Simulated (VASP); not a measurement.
# Si18N24O (a cell with a defect) in VASP: a series of runs

Si18N24O (a cell with a defect) is run at these levels: r2SCAN, PBE; tasks: single point.

Everything below comes from runs of VASP 6.6.1. Logs are shortened: lines on timing, memory, paths and dates and some standing lists are left out, and cuts for length are marked.

**1. The cell of the first run**

The cell holds a defect, 43 atoms: a = 7.663 Å, b = 7.663 Å, c = 8.778 Å, α = 90.00°, β = 90.00°, γ = 120.00°.

**2. Single point, r2SCAN**

Contents of POSCAR:

```
Si18N24O
1.0
    7.6633883300      0.0000000000      0.0000000000
   -3.8316941700      6.6366889800      0.0000000000
    0.0000000000      0.0000000000      8.7784169900
Si N O
18 24 1
Direct
    0.2266463400      0.8255468300      0.2549843000
    0.4071106200      0.2345745500      0.0839885700
    0.8272798300      0.5952863800      0.0757122400
    0.1733667300      0.4076263800      0.2498278000
    0.5931467300      0.7663843000      0.2506746400
    0.7675618600      0.1741821700      0.0826903500
    0.1948560100      0.8382754200      0.5949373600
    0.3961294000      0.2301873800      0.4184821200
    0.8173442400      0.5795069600      0.4118709800
    0.1701250200      0.4195629300      0.5840025900
    0.5834880000      0.7712072700      0.5848084100
    0.7663717000      0.1726468000      0.4164096200
    0.2414547000      0.8367278900      0.9180525500
    0.4196390700      0.2458550600      0.7511653700
    0.8529354800      0.6441189000      0.7331039900
    0.1736192600      0.4080330300      0.9161027600
    0.5912299800      0.7700150200      0.9153315400
    0.7623023000      0.1843920700      0.7497274600
    0.3322347500      0.6687244000      0.2522011200
    0.6669913600      0.3340144800      0.0810308300
    0.9641922200      0.6647068800      0.2449859500
    0.3016256000      0.9737471500      0.0896436500
    0.6692060900      0.7003293700      0.0821047900
    0.3313352200      0.3056991500      0.2486601800
    0.0297981300      0.3317076200      0.0837534700
    0.7001288200      0.0279311200      0.2488089100
    0.3267395400      0.6790149000      0.5844356800
    0.6531277100      0.3209478100      0.4067133400
    0.9636064500      0.6011266700      0.5631498300
    0.2816591500      0.9699976600      0.4186019800
    0.6689618600      0.6990614200      0.4181367300
    0.3310992900      0.3095021500      0.5845027300
    0.0295550700      0.3210775100      0.4129007800
    0.7016663100      0.0349758600      0.5830849400
    0.3321169800      0.6687420800      0.9237440300
    0.6784267800      0.3569239100      0.7517365100
    0.9768639900      0.6792364000      0.9151329400
    0.3501284700      0.9888637200      0.7594638600
    0.6467379900      0.6888935300      0.7499303200
    0.3293014600      0.3020928800      0.9190220000
    0.0294374400      0.3310718800      0.7524637300
    0.7055290400      0.0330155400      0.9170606400
    0.0157915200     -0.1068635000      0.6724889900
```

Contents of INCAR.step1:

```
PREC = Accurate
ENCUT = 520
ISMEAR = -1
SIGMA = 0.01
LREAL = Auto
LASPH = T
NELM = 80
NBANDS = 126
NELECT = 200.0
GGA = PE
ALGO = Normal
EDIFF = 1E-4
LWAVE = T
LCHARG = F
```

Contents of INCAR.step2:

```
PREC = Accurate
ENCUT = 520
EDIFF = 1E-6
ISMEAR = -1
SIGMA = 0.01
LREAL = Auto
LASPH = T
NELM = 80
ALGO = Normal
ISIF = 2
LWAVE = F
LCHARG = F
METAGGA = R2SCAN
LMIXTAU = T
NBANDS = 126
NELECT = 200.0
ISTART = 1
```

Contents of KPOINTS:

```
Automatic mesh
0
Gamma
  1 1 1
  0.25 0.25 0.25
```

Potentials or basis: VASP PAW PBE potentials, release 64 (Si, N, O).

The run is started by

```sh
cat potpaw_PBE.64/Si/POTCAR potpaw_PBE.64/N/POTCAR potpaw_PBE.64/O/POTCAR > POTCAR
cp INCAR.step1 INCAR
mpirun -np 1 vasp_std > vasp.out
cp INCAR.step2 INCAR
mpirun -np 1 vasp_std > vasp.out
```

OUTCAR:

```text
PREC = Accurate
   ENCUT = 520
   EDIFF = 1E-6
   ISMEAR = -1
   LREAL = Auto
   LASPH = T
   NELM = 80
   ISIF = 2
   METAGGA = R2SCAN
   NELECT = 200.0
   ISTART = 1

 ion  position               nearest neighbor table
   1  0.227  0.826  0.255-  30 1.73  19 1.75  22 1.75  21 1.76  13 2.96   7 3.00   4 3.02   8 3.06
                             5 3.06   9 3.06   3 3.09   2 3.11
   2  0.407  0.235  0.084-  40 1.74  20 1.74  22 1.74  24 1.74  14 2.92   8 2.94   3 3.02   6 3.02
                            13 3.03   4 3.08  16 3.09   1 3.11
   3  0.827  0.595  0.076-  37 1.73  21 1.74  20 1.75  23 1.76   9 2.95   2 3.02   6 3.02  15 3.02
                            17 3.08  13 3.09   1 3.09   5 3.11
   4  0.173  0.408  0.250-  33 1.72  24 1.74  25 1.74  19 1.75  16 2.93  10 2.94   5 3.01   1 3.02
                             8 3.05   6 3.08   2 3.08  12 3.08
   5  0.593  0.766  0.251-  26 1.75  19 1.75  31 1.75  23 1.76  11 2.93  17 2.94   4 3.01   1 3.06
                            12 3.07   9 3.08   6 3.09   3 3.11
   6  0.768  0.174  0.083-  42 1.73  20 1.74  25 1.75  26 1.75  18 2.92  12 2.93   2 3.02   3 3.02
                            17 3.06  16 3.08   4 3.08   5 3.09
   7  0.195  0.838  0.595-  43 1.76  30 1.78  29 1.82  38 1.86  27 1.94  15 2.58  13 2.86   1 3.00
                             9 3.02   8 3.03  14 3.04  10 3.12
   8  0.396  0.230  0.418-  30 1.73  28 1.73  32 1.74  24 1.76  14 2.92   2 2.94   9 2.99   7 3.03
                             4 3.05   1 3.06  12 3.08  10 3.12
   9  0.817  0.580  0.412-  29 1.69  28 1.74  21 1.76  31 1.78  15 2.85  12 2.94   3 2.95   8 2.99
[... 41 lines left out ...]
  41  0.029  0.331  0.752-  16 1.73  10 1.75  18 1.78
  42  0.706  0.033  0.917-   6 1.73  17 1.75  18 1.79
  43  0.016  0.893  0.672-   7 1.76  15 1.76

  LATTYP: Found a hexagonal cell.
 ALAT       =     7.6633883300
 C/A-ratio  =     1.1455007383

  Lattice vectors:

 A1 = (   7.6633883300,   0.0000000000,   0.0000000000)
 A2 = (  -3.8316941700,   6.6366889800,   0.0000000000)
 A3 = (   0.0000000000,   0.0000000000,   8.7784169900)

Analysis of symmetry for initial positions (statically):
=====================================================================
 Subroutine PRICEL returns:
 Original cell was already a primitive cell.

 Routine SETGRP: Setting up the symmetry group for a
 hexagonal supercell.

 Subroutine GETGRP returns: Found  1 space group operations
 (whereof  1 operations were pure point group operations)
 out of a pool of 24 trial point group operations.

The static configuration has the point symmetry C_1 .

Analysis of symmetry for dynamics (positions and initial velocities):
[... 180 lines left out ...]
   ISIF   =      2    stress and relaxation
   ISYM   =      2    0-nonsym 1-usesym 2-fastsym
   POTIM  = 0.5000    time-step for ionic-motion
   TEBEG  =    0.0;   TEEND  =   0.0 temperature during run
   PSTRESS=    0.0 pullay stress
   NELECT =     200.0000    total number of electrons
   NUPDOWN=      -1.0000    fix difference up-down
   EMIN   =  10.00;   EMAX   =-10.00  energy-range for DOS
   EFERMI =   0.00;   METHOD = LEGACY
   ISMEAR =    -1;   SIGMA  =   0.01  broadening in eV -4-tet -1-fermi 0-gaus
   EFERMI_NEDOS =   21; number of points for ismear=-14 and -15
   IALGO  =     38    algorithm
   IMIX   =      4    mixing-type and parameters
     AMIX     =   0.40;   BMIX     =  1.00
     AMIX_MAG =   1.60;   BMIX_MAG =  1.00
  volume/ion in A,a.u.               =      10.38        70.07
  Fermi-wavevector in a.u.,A,eV,Ry     =   1.252628  2.367123 21.348575  1.569076
  Thomas-Fermi vector in A             =   2.386519
   LORBIT       =      0    0 simple, 1 ext, 2 COOP (PROOUT), +10 PAW based schemes
   METAGGA = R2SCAN    functional components
   LHFCALC =     F    Hartree Fock is set to
   AEXX    =    0.0000 exact exchange contribution
   IVDW    =     0    specifies the selected vdW correction
   LEPSILON=     F    determine dielectric tensor
   LRPA    =     F    only Hartree local field effects (RPA)
 non-spin polarized calculation
  energy-cutoff  :      520.00
  volume of cell :      446.47
 maximum number of plane-waves:     12026
 NGX is ok and might be reduce to    60
   NGX = 29   NGY = 29   NGZ = 33

 number of electron     199.9999999 magnetization

 Free energy of the ion-electron system (eV)
  ---------------------------------------------------
  ext. energy  EPLUGINS =         0.00000000
  ---------------------------------------------------
  free energy    TOTEN  =      -421.26928878 eV

  energy without entropy =     -421.26928878  energy(sigma->0) =     -421.26928878

 E-fermi :   7.4016     XC(G=0): -11.4851

 val. band max:        7.0877891156   @ k =   0.5000  -0.2500   0.2500
 cond. band min:      11.5884652699   @ k =  -0.2500  -0.2500   0.2500
 fundamental gap:      4.5006761543
 Fermi energy:         7.4016136877

 k-point     1 :       0.2500    0.2500    0.2500
  band No.  band energies     occupation
      1     -12.7112      2.00000
      2     -12.1068      2.00000
      3     -11.6939      2.00000
      4     -11.4831      2.00000
      5     -11.3481      2.00000
      6     -11.0225      2.00000
[... 679 lines left out ...]
    111      12.8280      0.00000
    112      12.9285      0.00000
 [bands above 112 left out]

------------------------ aborting loop because EDIFF is reached ----------------------------------------

  FORCE on cell =-STRESS in cart. coord.  units (eV):
  Direction    XX          YY          ZZ          XY          YZ          ZX
  --------------------------------------------------------------------------------------
  -------------------------------------------------------------------------------------
  Total        5.4907469      6.0467057      6.1238892      5.0916019      3.5064528      3.1117698
  in kB       19.7039593     21.6990593     21.9760382     18.2715974     12.5831704     11.1668204
  external PRESSURE =      21.1263523 kB  Pullay stress =       0.0000000 kB

 VOLUME and BASIS-vectors are now :
 -----------------------------------------------------------------------------
  energy-cutoff  :      520.00
  volume of cell :      446.47
      direct lattice vectors                 reciprocal lattice vectors
     7.663388330  0.000000000  0.000000000     0.130490582  0.075338772  0.000000000
    -3.831694170  6.636688980  0.000000000     0.000000000  0.150677545  0.000000000
     0.000000000  0.000000000  8.778416990     0.000000000  0.000000000  0.113915755

 POSITION                                       TOTAL-FORCE (eV/Angst)
 -----------------------------------------------------------------------------------
     -1.42636      5.47890      2.23836        -0.148310     -0.131700     -0.012748
      2.22103      1.55680      0.73729        -0.037928      0.064267     -0.015179
      4.05881      3.95073      0.66463        -0.000021      0.006849     -0.016128
     -0.23332      2.70529      2.19309         0.009721     -0.023804      0.018047
      1.60896      5.08625      2.20053         0.015079     -0.018357      0.009991
      5.21471      1.15599      0.72589         0.143090      0.127585     -0.031409
[... 35 lines left out ...]
      5.28024      0.21911      8.05034        -0.088746      0.119910      0.069792
     -3.30121      5.92747      5.90339         0.169356     -0.247667     -0.079030
 -----------------------------------------------------------------------------------
    total drift:                               -0.008846     -0.000775      0.006852

  FREE ENERGIE OF THE ION-ELECTRON SYSTEM (eV)
  ---------------------------------------------------
  free  energy   TOTEN  =      -421.2692887804 eV

  energy  without entropy=     -421.2692887804  energy(sigma->0) =     -421.26928878
```

Run time: 45 min. Hardware: 1 thread of Intel Xeon Platinum 8259CL at 2.50GHz (Skylake/Cascade Lake), shared host; peak memory 0.73 GiB.

Results:

| Item | Value |
| --- | --- |
| Free energy | -421.2693 eV |
| Largest force | 0.416 eV/Å |

Forces on the atoms (eV/Å):
```
Si  -0.148 -0.132 -0.013
Si  -0.038  0.064 -0.015
Si   0.000  0.007 -0.016
Si   0.010 -0.024  0.018
Si   0.015 -0.018  0.010
Si   0.143  0.128 -0.031
Si  -0.090 -0.126 -0.056
Si   0.034  0.050 -0.019
Si   0.079 -0.080  0.063
Si   0.005 -0.064  0.036
Si   0.010 -0.019  0.066
Si   0.122  0.094  0.011
Si  -0.083 -0.152  0.009
Si   0.018  0.060  0.022
Si   0.020  0.031 -0.038
Si   0.001 -0.021 -0.019
Si   0.036 -0.088 -0.037
Si   0.228  0.165 -0.032
N   -0.028 -0.014  0.001
N    0.019  0.006 -0.012
N    0.069  0.080 -0.008
N    0.041 -0.119  0.003
N   -0.072  0.019 -0.008
N    0.063 -0.042 -0.001
N   -0.054 -0.069  0.006
N   -0.054  0.122 -0.007
N    0.062 -0.090 -0.002
N    0.005  0.029 -0.002
N   -0.202  0.349  0.102
N   -0.006 -0.066  0.016
N   -0.087  0.020 -0.045
N    0.122 -0.063 -0.028
N   -0.089 -0.004 -0.002
N   -0.089  0.134 -0.021
N   -0.002  0.011 -0.033
N   -0.013 -0.195 -0.026
N    0.086  0.151  0.046
N   -0.222 -0.158  0.036
N   -0.032  0.161 -0.014
N    0.076 -0.004  0.047
N   -0.033 -0.006  0.003
N   -0.089  0.120  0.070
O    0.169 -0.248 -0.079
```

Caveat: the k points lie up to 0.95 Å⁻¹ apart; the cell carries a net charge on a neutralising background, which shifts energy and pressure; the cell is charged against a uniform background, so pressure and absolute levels hang on convention; the PAW data sets were made with another functional, which shifts forces and pressure a little.

**3. Single point, r2SCAN**

Contents of POSCAR:

```
Si18N24O
1.0
    7.6633883300      0.0000000000      0.0000000000
   -3.8316941700      6.6366889800      0.0000000000
    0.0000000000      0.0000000000      8.7784169900
Si N O
18 24 1
Direct
    0.2298696300      0.8337567600      0.2524843800
    0.4057083500      0.2332903800      0.0838867800
    0.8243514200      0.5981346200      0.0889845900
    0.1722063700      0.4063948100      0.2502921600
    0.5792543500      0.7615133900      0.2464827700
    0.7648147900      0.1725238800      0.0850129200
    0.2456951400      0.8264602500      0.5850192900
    0.4179846300      0.2491452500      0.4180069300
    0.8357926800      0.6420837400      0.4285790300
    0.1842332500      0.4214782700      0.5836501200
    0.6431300800      0.7907443500      0.5665478000
    0.7697812500      0.1869159600      0.4189711500
    0.2346359800      0.8271277400      0.9179140200
    0.4062124000      0.2333216400      0.7502388100
    0.8352124800      0.5949351500      0.7521652000
    0.1737586200      0.4067518400      0.9165617000
    0.5956249500      0.7682232400      0.9097165400
    0.7681945400      0.1780809300      0.7494562200
    0.3212184800      0.6680671700      0.2398603100
    0.6666368500      0.3354752200      0.0863112600
    0.9684839300      0.6863371800      0.2528183100
    0.3041831800      0.9737984000      0.0826654300
    0.6652048000      0.7005261200      0.0792263500
    0.3182784800      0.2900112000      0.2468593800
    0.0276323000      0.3295220800      0.0827573600
    0.6987662000      0.0292885300      0.2523836600
    0.3563811800      0.6781657400      0.5854460600
    0.6773658400      0.3514107500      0.4184873800
    0.9863295500      0.6399301800      0.5932516000
    0.3087983000      0.9783498600      0.4183646500
    0.5979795300      0.6338092700      0.3982147400
    0.3281251400      0.2995745200      0.5866395100
    0.0348326700      0.3355532900      0.4171560100
    0.6879349300      0.0413155800      0.5840777000
    0.3346709100      0.6671273100      0.9145032700
    0.6668326100      0.3360108100      0.7574318900
    0.9722594400      0.6698164600      0.9237339300
    0.3015452700      0.9724431000      0.7532496600
    0.6805476300      0.7035378000      0.7490831000
    0.3293988900      0.3008585300      0.9176934500
    0.0326235100      0.3293186400      0.7510763200
    0.6998918400      0.0307315000      0.9162476000
   -0.1089330400     -0.1217963800      0.5025159800
```

INCAR.step1, as its differences from that of step 2:

```diff
@@ -7,4 +7,4 @@
 NELM = 80
+NELECT = 200.0
 NBANDS = 126
-NELECT = 200.0
 GGA = PE
```

INCAR.step2, as its differences from that of step 2:

```diff
@@ -14,4 +14,4 @@
 LMIXTAU = T
+NELECT = 200.0
 NBANDS = 126
-NELECT = 200.0
 ISTART = 1
```

KPOINTS is that of step 2.

Potentials or basis: VASP PAW PBE potentials, release 64 (Si, N, O).

The run is started by

```sh
cat potpaw_PBE.64/Si/POTCAR potpaw_PBE.64/N/POTCAR potpaw_PBE.64/O/POTCAR > POTCAR
cp INCAR.step1 INCAR
mpirun -np 1 vasp_std > vasp.out
cp INCAR.step2 INCAR
mpirun -np 1 vasp_std > vasp.out
```

Run time: 45 min. Hardware: 1 thread of Intel Xeon Platinum 8259CL at 2.50GHz (Skylake/Cascade Lake), shared host; peak memory 0.73 GiB.

The run converged. Its results:

```yaml
Free_energy: -421.2659 eV
Largest_force: 0.445 eV/Å
```

Forces in eV/Å, atoms in the order of the input:
```
Si  -0.119 -0.149 -0.010
Si  -0.044  0.027  0.011
Si  -0.015 -0.004  0.013
Si  -0.024 -0.012  0.016
Si   0.007 -0.189  0.041
Si   0.146  0.154 -0.026
Si  -0.118 -0.187  0.013
Si  -0.032 -0.005  0.007
Si   0.058  0.068 -0.058
Si   0.058 -0.062 -0.016
Si   0.080  0.002  0.041
Si   0.129  0.145  0.065
Si  -0.140 -0.126  0.025
Si  -0.031  0.064 -0.017
Si   0.013 -0.060  0.010
Si   0.029 -0.010 -0.010
Si   0.031 -0.051  0.015
Si   0.097  0.115 -0.054
N    0.016 -0.001  0.058
N    0.007 -0.004  0.005
N    0.060  0.089 -0.020
N    0.030 -0.114 -0.025
N   -0.073  0.022 -0.010
N    0.100  0.056 -0.017
N   -0.062 -0.080  0.000
N   -0.054  0.118 -0.031
N   -0.241 -0.053 -0.003
N   -0.025 -0.182 -0.005
N   -0.037  0.225  0.037
N    0.031 -0.178 -0.016
N    0.082  0.428 -0.089
N    0.116  0.024  0.019
N   -0.038 -0.045 -0.025
N    0.080  0.189  0.010
N   -0.049 -0.004  0.015
N    0.028 -0.010 -0.009
N    0.084  0.101 -0.035
N    0.040 -0.128  0.010
N   -0.030  0.037  0.004
N    0.072 -0.027  0.022
N   -0.074 -0.044  0.022
N   -0.043  0.139  0.012
O   -0.146 -0.279  0.004
```

Levels at points of the mesh, in eV from the Fermi level:
```tsv
k point	band 97	band 98	band 99	band 100	band 101	band 102	band 103	band 104
(0.25, 0.25, 0.25)	-1.29	-1.14	-0.95	-0.33	4.25	4.42	4.61	4.72
```

Caveat: the k points lie up to 0.95 Å⁻¹ apart; the cell carries a net charge on a neutralising background, which shifts energy and pressure; the cell is charged against a uniform background, so pressure and absolute levels hang on convention; the PAW data sets were made with another functional, which shifts forces and pressure a little.

(Continued in part 2 of 2.)
